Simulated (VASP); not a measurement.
# Si (P6_3/mmc) in VASP: a series of runs

Runs on Si. Level: PBE. Tasks: single point, relaxation of cell and atoms.

Program: VASP 6.6.1. These are calculated values, not measurements. Logs are shortened: lines on timing, memory, paths and dates and some standing lists are left out, and cuts for length are marked.

## (1) The cell of the first run

It takes space group P6_3/mmc (No. 194, hexagonal). The conventional cell has a = 3.949 Å, b = 3.949 Å, c = 6.016 Å, α = 90.00°, β = 90.00°, γ = 120.00°. Si (site symmetry -6m2) has 3 Si at 2.28 Å within 3.0 Å. Within 3.0 Å of Si (site symmetry -6m2) lie 3 Si at 2.28 Å.

## (2) Single point, PBE

Input file INCAR:

```
PREC = Accurate
ENCUT = 520
EDIFF = 1E-7
ISMEAR = 0
SIGMA = 0.1
LREAL = False
LASPH = True
NELM = 60
ALGO = Normal
ISIF = 2
LWAVE = False
LCHARG = False
GGA = PE
NBANDS = 16
```

Input file KPOINTS:

```
regular mesh
0
Gamma
  6 6 2
```

Input file POSCAR:

```
Si
1.0
    3.9493894222      0.0000000000      0.0000000000
   -1.9746947111      3.4202715691      0.0000000000
    0.0000000000      0.0000000000      6.0161568835
Si
4
Direct
    0.0000000000      0.0000000000      0.2500000000
    0.0000000000      0.0000000000      0.7500000000
    0.3333333333      0.6666666667      0.2500000000
    0.6666666667      0.3333333333      0.7500000000
```

Potentials or basis: VASP PAW PBE potentials, release 64 (Si).

Started as:

```sh
$ cat potpaw_PBE.64/Si/POTCAR > POTCAR
$ mpirun -np 1 vasp_std > vasp.out
```

OUTCAR:

```text
PREC = Accurate
   ENCUT = 520
   EDIFF = 1E-7
   ISMEAR = 0
   LREAL = False
   LASPH = True
   NELM = 60
   ISIF = 2
   GGA = PE

 ion  position               nearest neighbor table
   1  0.000  0.000  0.250-   3 2.28   3 2.28   3 2.28   2 3.01   2 3.01
   2  0.000  0.000  0.750-   4 2.28   4 2.28   4 2.28   1 3.01   1 3.01
   3  0.333  0.667  0.250-   1 2.28   1 2.28   1 2.28
   4  0.667  0.333  0.750-   2 2.28   2 2.28   2 2.28

  LATTYP: Found a hexagonal cell.
 ALAT       =     3.9493894222
 C/A-ratio  =     1.5233131607

  Lattice vectors:

 A1 = (   3.9493894222,   0.0000000000,   0.0000000000)
 A2 = (  -1.9746947111,   3.4202715691,   0.0000000000)
 A3 = (   0.0000000000,   0.0000000000,   6.0161568835)

Analysis of symmetry for initial positions (statically):
=====================================================================
 Subroutine PRICEL returns:
 Original cell was already a primitive cell.

 Routine SETGRP: Setting up the symmetry group for a
 hexagonal supercell.

 Subroutine GETGRP returns: Found 24 space group operations
 (whereof 12 operations were pure point group operations)
 out of a pool of 24 trial point group operations.

The static configuration has the point symmetry D_3d.
 The point group associated with its full space group is D_6h.

Analysis of symmetry for dynamics (positions and initial velocities):
=====================================================================
 Subroutine PRICEL returns:
 Original cell was already a primitive cell.

 Routine SETGRP: Setting up the symmetry group for a
 hexagonal supercell.

 Subroutine GETGRP returns: Found 24 space group operations
 (whereof 12 operations were pure point group operations)
 out of a pool of 24 trial point group operations.

The dynamic configuration has the point symmetry D_3d.
 The point group associated with its full space group is D_6h.

 Subroutine INISYM returns: Found 24 space group operations
 (whereof 12 operations are pure point group operations),
 and found     1 'primitive' translations

----------------------------------------------------------------------------------------

                                     Primitive cell

  volume of cell :      81.2662

  direct lattice vectors                    reciprocal lattice vectors
     3.949389422  0.000000000  0.000000000     0.253203696  0.146187222  0.000000000
    -1.974694711  3.420271569  0.000000000     0.000000000  0.292374444  0.000000000
     0.000000000  0.000000000  6.016156883     0.000000000  0.000000000  0.166219070

  length of vectors
     3.949389422  3.949389422  6.016156883     0.292374444  0.292374444  0.166219070

  position of ions in fractional coordinates (direct lattice)
     0.000000000  0.000000000  0.250000000
     0.000000000  0.000000000  0.750000000
     0.333333333  0.666666667  0.250000000
     0.666666667  0.333333333  0.750000000

  ion indices of the primitive-cell ions
   primitive index   ion index
                 1           1
                 2           2
                 3           3
                 4           4

----------------------------------------------------------------------------------------

 KPOINTS: regular mesh

Automatic generation of k-mesh.
 Grid dimensions read from file:
 generate k-points for:    6    6    2

 Generating k-lattice:

  Cartesian coordinates                     Fractional coordinates (reciprocal lattice)
     0.042200616  0.024364537  0.000000000     0.166666667  0.000000000  0.000000000
     0.000000000  0.048729074  0.000000000     0.000000000  0.166666667  0.000000000
     0.000000000  0.000000000  0.083109535     0.000000000  0.000000000  0.500000000

  Length of vectors
     0.048729074  0.048729074  0.083109535

  Shift w.r.t. Gamma in fractional coordinates (k-lattice)
     0.000000000  0.000000000  0.000000000

 Subroutine IBZKPT returns following result:
 ===========================================

 Found     14 irreducible k-points:

 Following reciprocal coordinates:
            Coordinates               Weight
  0.000000  0.000000  0.000000      1.000000
  0.166667  0.000000  0.000000      6.000000
  0.333333  0.000000  0.000000      6.000000
  0.500000  0.000000  0.000000      3.000000
  0.166667  0.166667  0.000000      6.000000
  0.333333  0.166667  0.000000     12.000000
  0.333333  0.333333  0.000000      2.000000
  0.000000  0.000000  0.500000      1.000000
  0.166667  0.000000  0.500000      6.000000
  0.333333  0.000000  0.500000      6.000000
  0.500000  0.000000  0.500000      3.000000
  0.166667  0.166667  0.500000      6.000000
  0.333333  0.166667  0.500000     12.000000
  0.333333  0.333333  0.500000      2.000000
   k-points           NKPTS =     14   k-points in BZ     NKDIM =     14   number of bands    NBANDS=     16
   number of dos      NEDOS =    301   number of ions     NIONS =      4
   total plane-waves  NPLWV =  43200
   dimension x,y,z NGX =    30 NGY =   30 NGZ =   48
   dimension x,y,z NGXF=    60 NGYF=   60 NGZF=   96
   ions per type =               4
   NGX,Y,Z   is equivalent  to a cutoff of  12.63, 12.63, 13.26 a.u.
   NGXF,Y,Z  is equivalent  to a cutoff of  25.26, 25.26, 26.53 a.u.
 SYSTEM =  unknown system
   PREC   = accura    normal or accurate (medium, high low for compatibility)
   ISTART =      0    job   : 0-new  1-cont  2-samecut
   ICHARG =      2    charge: 1-file 2-atom 10-const
   ISPIN  =      1    spin polarized calculation?
   LNONCOLLINEAR =      F non collinear calculations
   LSORBIT =      F    spin-orbit coupling
   LASPH  =      T    aspherical Exc in radial PAW
   ENCUT  =  520.0 eV  38.22 Ry    6.18 a.u.   7.34  7.34 11.19*2*pi/ulx,y,z
   NELM   =     60;   NELMIN=  2; NELMDL= -5     # of ELM steps
   EDIFF  = 0.1E-06   stopping-criterion for ELM
   LREAL  =      F    real-space projection
   EDIFFG = 0.1E-05   stopping-criterion for IOM
   NSW    =      0    number of steps for IOM
   IBRION =     -1    ionic relax: 0-MD 1-quasi-New 2-CG
   NFREE  =      0    steps in history (QN), initial steepest desc. (CG)
   ISIF   =      2    stress and relaxation
   ISYM   =      2    0-nonsym 1-usesym 2-fastsym
   POTIM  = 0.5000    time-step for ionic-motion
   TEBEG  =    0.0;   TEEND  =   0.0 temperature during run
   PSTRESS=    0.0 pullay stress
   NELECT =      16.0000    total number of electrons
   NUPDOWN=      -1.0000    fix difference up-down
   EMIN   =  10.00;   EMAX   =-10.00  energy-range for DOS
   EFERMI =   0.00;   METHOD = LEGACY
   ISMEAR =     0;   SIGMA  =   0.10  broadening in eV -4-tet -1-fermi 0-gaus
   EFERMI_NEDOS =   21; number of points for ismear=-14 and -15
   IALGO  =     38    algorithm
   IMIX   =      4    mixing-type and parameters
     AMIX     =   0.40;   BMIX     =  1.00
     AMIX_MAG =   1.60;   BMIX_MAG =  1.00
  volume/ion in A,a.u.               =      20.32       137.10
  Fermi-wavevector in a.u.,A,eV,Ry     =   0.952383  1.799743 12.340936  0.907033
  Thomas-Fermi vector in A             =   2.080941
   LORBIT       =      0    0 simple, 1 ext, 2 COOP (PROOUT), +10 PAW based schemes
   GGA     = PE    functional components
   LHFCALC =     F    Hartree Fock is set to
   AEXX    =    0.0000 exact exchange contribution
   IVDW    =     0    specifies the selected vdW correction
   LEPSILON=     F    determine dielectric tensor
   LRPA    =     F    only Hartree local field effects (RPA)
 non-spin polarized calculation
 Gauss-broadening in eV      SIGMA  =   0.10
  energy-cutoff  :      520.00
  volume of cell :       81.27
 maximum number of plane-waves:      2237
 NGX is ok and might be reduce to    30
   NGX = 15   NGY = 15   NGZ = 23

 number of electron      15.9999999 magnetization

 Free energy of the ion-electron system (eV)
  ---------------------------------------------------
  ext. energy  EPLUGINS =         0.00000000
  ---------------------------------------------------
  free energy    TOTEN  =       -19.42631715 eV

  energy without entropy =      -19.42315897  energy(sigma->0) =      -19.42473806

 E-fermi :   5.9679     XC(G=0):  -9.5177

 val. band max:        5.8959262824   @ k =   0.3333   0.0000   0.0000
 cond. band min:       6.1842991619   @ k =   0.3333   0.3333   0.5000
 fundamental gap:      0.2883728795
 Fermi energy:         5.9678517738

 k-point     1 :       0.0000    0.0000    0.0000
  band No.  band energies     occupation
      1      -6.2236      2.00000
      2      -4.1953      2.00000
      3       0.4683      2.00000
      4       3.7847      2.00000
      5       3.7847      2.00000
      6       4.4396      2.00000
[... 8 lines left out ...]
     15      10.0901      0.00000
     16      11.6868      0.00000

 k-point     2 :       0.1667    0.0000    0.0000
  band No.  band energies     occupation
      1      -5.9074      2.00000
      2      -3.9040      2.00000
      3       0.7804      2.00000
      4       1.6991      2.00000
      5       2.9060      2.00000
      6       3.1783      2.00000
[... 8 lines left out ...]
     15      10.1523      0.00000
     16      11.6327      0.00000

 k-point     3 :       0.3333    0.0000    0.0000
  band No.  band energies     occupation
      1      -4.9875      2.00000
      2      -3.1230      2.00000
      3      -0.7440      2.00000
      4       0.6951      2.00000
      5       1.6850      2.00000
      6       2.4767      2.00000
[... 8 lines left out ...]
     15      11.4346      0.00000
     16      12.6395      0.00000
[... 172 lines left out ...]
 k-point    13 :       0.3333    0.1667    0.5000
  band No.  band energies     occupation
      1      -3.4364      2.00000
      2      -3.4364      2.00000
      3      -1.2605      2.00000
      4      -1.2605      2.00000
      5       1.7632      2.00000
      6       1.7632      2.00000
[... 8 lines left out ...]
     15      11.7021      0.00000
     16      11.7021      0.00000

 k-point    14 :       0.3333    0.3333    0.5000
  band No.  band energies     occupation
      1      -2.4062      2.00000
      2      -2.4062      2.00000
      3      -2.2125      2.00000
      4      -2.2125      2.00000
      5       0.9141      2.00000
      6       0.9141      2.00000
[... 8 lines left out ...]
     15      11.4754      0.00000
     16      11.4754      0.00000

------------------------ aborting loop because EDIFF is reached ----------------------------------------

  FORCE on cell =-STRESS in cart. coord.  units (eV):
  Direction    XX          YY          ZZ          XY          YZ          ZX
  --------------------------------------------------------------------------------------
  -------------------------------------------------------------------------------------
  Total       -0.1064787     -0.1064787     -0.0013830      0.0000000     -0.0000000      0.0000000
  in kB       -2.0992481     -2.0992481     -0.0272670      0.0000000     -0.0000000      0.0000000
  external PRESSURE =      -1.4085877 kB  Pullay stress =       0.0000000 kB

 VOLUME and BASIS-vectors are now :
 -----------------------------------------------------------------------------
  energy-cutoff  :      520.00
  volume of cell :       81.27
      direct lattice vectors                 reciprocal lattice vectors
     3.949389422  0.000000000  0.000000000     0.253203696  0.146187222  0.000000000
    -1.974694711  3.420271569  0.000000000     0.000000000  0.292374444  0.000000000
     0.000000000  0.000000000  6.016156883     0.000000000  0.000000000  0.166219070

 POSITION                                       TOTAL-FORCE (eV/Angst)
 -----------------------------------------------------------------------------------
      0.00000      0.00000      1.50404         0.000000      0.000000      0.000000
      0.00000      0.00000      4.51212        -0.000000     -0.000000     -0.000000
     -0.00000      2.28018      1.50404        -0.000000      0.000000     -0.000000
      1.97469      1.14009      4.51212         0.000000     -0.000000      0.000000
 -----------------------------------------------------------------------------------
    total drift:                               -0.000000      0.000000     -0.000000

  FREE ENERGIE OF THE ION-ELECTRON SYSTEM (eV)
  ---------------------------------------------------
  free  energy   TOTEN  =       -19.4263171547 eV

  energy  without entropy=      -19.4231589723  energy(sigma->0) =      -19.42473806
```

It took 8.1 s on 1 thread of Intel Xeon 6975P-C (Granite Rapids), shared host; peak memory 0.18 GiB.

Results:

```
Free energy            : -19.4263 eV
Pressure               : -0.1 GPa
Band gap on the k mesh : zero (band 8 reaches 6.86 eV, above the bottom of band 9 at 5.09 eV)
```

Levels at points of the mesh, in eV from the Fermi level:
| k point | band 6 | band 7 | band 8 | band 9 | band 10 | band 11 |
| --- | --- | --- | --- | --- | --- | --- |
| (0.00, 0.00, 0.00) | -1.53 | -1.53 | -0.10 | 1.60 | 1.66 | 2.25 |
| (0.50, 0.00, 0.00) | -3.30 | -2.33 | -1.79 | -0.43 | 1.61 | 2.16 |
| (0.00, 0.00, 0.50) | -1.84 | -1.84 | -1.84 | 0.71 | 0.71 | 2.32 |
| (0.50, 0.00, 0.50) | -3.15 | -0.75 | -0.75 | -0.26 | -0.26 | 1.92 |

Caveat: the k points lie up to 0.52 Å⁻¹ apart.

## (3) Single point, PBE

This run uses another cell than the first one, of 22.77 Å³/atom, 1.121 times its volume.

Input file INCAR:

```
ALGO = Normal
EDIFF = 1E-6
ENCUT = 520
GGA = PE
ISIF = 2
ISMEAR = 0
LASPH = True
LCHARG = False
LREAL = False
LWAVE = False
NBANDS = 16
NELM = 80
PREC = Accurate
SIGMA = 0.1
```

Input file KPOINTS:

```
k-points
0
Gamma
  6 6 2
```

Input file POSCAR:

```
Si
1.0
    3.1293988785      0.0000000000      0.0000000000
   -1.5646994392      2.7101389274      0.0000000000
    0.0000000000      0.0000000000     10.7404885873
Si
4
Direct
    0.0000000000      0.0000000000      0.2500000000
    0.0000000000      0.0000000000      0.7500000000
    0.3333333333      0.6666666667      0.2500000000
    0.6666666667      0.3333333333      0.7500000000
```

Potentials or basis: VASP PAW PBE potentials, release 64 (Si).

Started as:

```sh
$ cat potpaw_PBE.64/Si/POTCAR > POTCAR
$ mpirun -np 1 vasp_std > vasp.out
```

Wall time 8.8 s (1 thread of Intel Xeon 6975P-C (Granite Rapids), shared host); peak memory 0.19 GiB.

The run converged. Its results:

```
Free energy            : -4.1825 eV
Pressure               : 94.3 GPa
Band gap on the k mesh : zero (filled and empty bands touch)
```

Stress tensor (GPa, compression positive):
```
141.49   0.00   0.00
  0.00 141.49   0.00
  0.00   0.00  -0.19
```

Levels at points of the mesh, in eV from the Fermi level:
```csv
k point,band 6,band 7,band 8,band 9,band 10,band 11
"(0.00, 0.00, 0.00)",-0.26,-0.26,-0.26,1.42,3.70,3.70
"(0.50, 0.00, 0.00)",-2.64,-1.57,-1.44,0.17,0.33,1.86
"(0.00, 0.00, 0.50)",-0.26,-0.26,-0.26,2.36,2.36,3.70
"(0.50, 0.00, 0.50)",-2.64,-1.50,-1.50,0.23,0.23,1.87
```

Caveat: the k points lie up to 0.39 Å⁻¹ apart.

## (4) Relaxation of cell and atoms, PBE

This run uses another cell than the first one, of 22.77 Å³/atom, 1.121 times its volume.

Input file INCAR:

```
PREC = Accurate ; ENCUT = 600
EDIFF = 1E-7 ; ISMEAR = 0
SIGMA = 0.1 ; LREAL = False
LASPH = True ; NELM = 80
ALGO = Normal ; ISIF = 3
LWAVE = False ; LCHARG = False
GGA = PE ; IBRION = 2
NSW = 80 ; EDIFFG = -0.05
```

Input file KPOINTS:

```
regular mesh
0
Gamma
  6 6 2
```

POSCAR is that of step 3.

Started as:

```sh
$ cat potpaw_PBE.64/Si/POTCAR > POTCAR
$ mpirun -np 1 vasp_std > vasp.out
```

Run time: 86 s. Hardware: 1 thread of Intel Xeon 6975P-C (Granite Rapids), shared host; peak memory 0.23 GiB.

It converged, with:

```
Free energy                            : -19.0268 eV
Relaxed volume                         : 35.46 Å³/atom
Relaxed cell                           : a = 3.905 Å, b = 3.905 Å, c = 10.737 Å, α = 90.00°, β = 90.00°, γ = 120.00°
Space group after relaxing (to 0.05 Å) : P6_3/mmc (No. 194)
Energy gained by relaxing              : 3711.0 meV/atom
Ionic steps                            : 9
Pressure after relaxing                : -0.2 GPa
Band gap on the k mesh                 : zero (filled and empty bands touch)
```

The path:
```tsv
step	energy change (eV)	largest force (eV/Å)	pressure (GPa)	volume (Å³)
1	0.0000	0.0000	94.27	91.09
2	-3.9101	0.0000	-3.73	353.15
3	-5.4623	0.0000	-4.49	310.54
4	-7.0935	0.0000	-5.35	273.56
5	-13.6358	0.0000	-7.27	170.11
6	-14.2416	0.0000	10.12	127.55
7	-14.7340	0.0000	-3.21	148.66
8	-14.8316	0.0000	1.16	139.40
9	-14.8438	0.0000	-0.17	141.83
```

Final structure:
```yaml
crystal:
  lattice:
    - [3.90549, 0.00000, 0.00000]
    - [-1.95274, 3.38225, 0.00000]
    - [0.00000, 0.00000, 10.73706]
  atoms:
    - { symbol: Si, position: [0.00000, 0.00000, 0.25000] }
    - { symbol: Si, position: [0.00000, 0.00000, 0.75000] }
    - { symbol: Si, position: [0.33333, 0.66667, 0.25000] }
    - { symbol: Si, position: [0.66667, 0.33333, 0.75000] }
```

Levels at points of the mesh, in eV from the Fermi level:
```csv
k point,band 5,band 6,band 7,band 8,band 9,band 10,band 11,band 12
"(0.00, 0.00, 0.00)",-1.81,-1.81,-1.81,-1.81,1.28,1.30,2.52,2.55
"(0.50, 0.00, 0.00)",-3.12,-3.11,-1.09,-0.89,0.61,0.63,0.65,0.81
"(0.00, 0.00, 0.50)",-1.81,-1.81,-1.81,-1.81,1.29,1.29,2.55,2.55
"(0.50, 0.00, 0.50)",-3.12,-3.12,-0.98,-0.98,0.61,0.61,0.70,0.70
```

Caveat: the k points lie up to 0.31 Å⁻¹ apart in the final cell; the volume moved by over 15 % at a fixed basis, so the end points are rough; the relaxation stopped at a loose force limit of 0.05 eV/Å, so its end isn't a converged minimum.

## (5) Single point, PBE

This run uses another cell than the first one, of 18.47 Å³/atom, 0.909 times its volume.

Input file INCAR:

```
  ALGO = Normal
  EDIFF = 1E-7
  ENCUT = 520
  GGA = PE
  ISIF = 2
  ISMEAR = 0
  LASPH = True
  LCHARG = False
  LREAL = False
  LWAVE = False
  NBANDS = 16
  NELM = 100
  PREC = Accurate
  SIGMA = 0.1
```

Input file KPOINTS:

```
k-points
0
Gamma
  12 12 8
```

Input file POSCAR:

```
Si
1.0
    4.0893232678      0.0000000000      0.0000000000
   -2.0446616339      3.5414578342      0.0000000000
    0.0000000000      0.0000000000      5.1007139645
Si
4
Direct
    0.0000000000      0.0000000000      0.2500000000
    0.0000000000      0.0000000000      0.7500000000
    0.3333333333      0.6666666667      0.2500000000
    0.6666666667      0.3333333333      0.7500000000
```

Started as:

```sh
$ cat potpaw_PBE.64/Si/POTCAR > POTCAR
$ mpirun -np 1 vasp_std > vasp.out
```

It took 37 s on 1 thread of Intel Xeon 6975P-C (Granite Rapids), shared host; peak memory 0.21 GiB.

It converged, with:

```yaml
Free_energy: -19.5150 eV
Pressure: -0.1 GPa
Band_gap_on_the_k_mesh: zero (band 8 reaches 8.25 eV, above the bottom of band 9 at 5.90 eV)
```

Levels at points of the mesh, in eV from the Fermi level:
| k point | band 4 | band 5 | band 6 | band 7 | band 8 | band 9 | band 10 | band 11 | band 12 | band 13 |
| --- | --- | --- | --- | --- | --- | --- | --- | --- | --- | --- |
| (0.00, 0.00, 0.00) | -2.86 | -2.86 | -2.01 | -1.55 | -1.55 | 0.91 | 2.23 | 2.23 | 2.57 | 3.57 |
| (0.50, 0.00, 0.00) | -5.99 | -4.46 | -4.24 | -2.01 | -1.41 | -1.13 | 1.91 | 2.36 | 3.69 | 6.43 |
| (0.00, 0.00, 0.50) | -2.08 | -2.08 | -2.08 | -1.82 | -1.82 | 0.12 | 0.12 | 1.71 | 1.71 | 1.71 |
| (0.50, 0.00, 0.50) | -7.88 | -3.35 | -3.35 | -1.48 | -1.48 | 0.97 | 0.97 | 3.56 | 3.56 | 7.19 |

(Part 1 of 2 ends here.)
